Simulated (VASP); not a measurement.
Method: LDA (Ceperley-Alder, Perdew-Zunger), VASP's LDA PAW potentials (set 64) (plane waves; VASP 6.6.1). For the first row: Numerical set-up: 520 eV cut-off, 9×9×9 Γ-centred mesh, Gaussian smearing of 0.050 eV, potentials K_sv F.

```json
[
 {"system": "KF (rock salt)", "energy (eV/atom)": "-4.5360"},
 {"system": "K atom", "energy (eV/atom)": "-0.1512"},
 {"system": "F atom", "energy (eV/atom)": "-0.3847"}
]
```

Atoms are spin-polarised in a large box without symmetry, with the spin fixed by Hund's rule, and may not be in the lowest state of each functional; no zero-point energy is added.

What is the cohesive energy per atom of KF?

The references average (1×(-0.1512) + 1×(-0.3847))/2 = -0.2680 eV, so the cohesive energy is -0.2680 − (-4.5360) = 4.268 eV/atom. Measured: 3.850 eV/atom at 0 K (as given by Klaus Doll et al., Physical review. B, Condensed matter (1997), arXiv:cond-mat/9707218; zero-point energy (Debye) added).
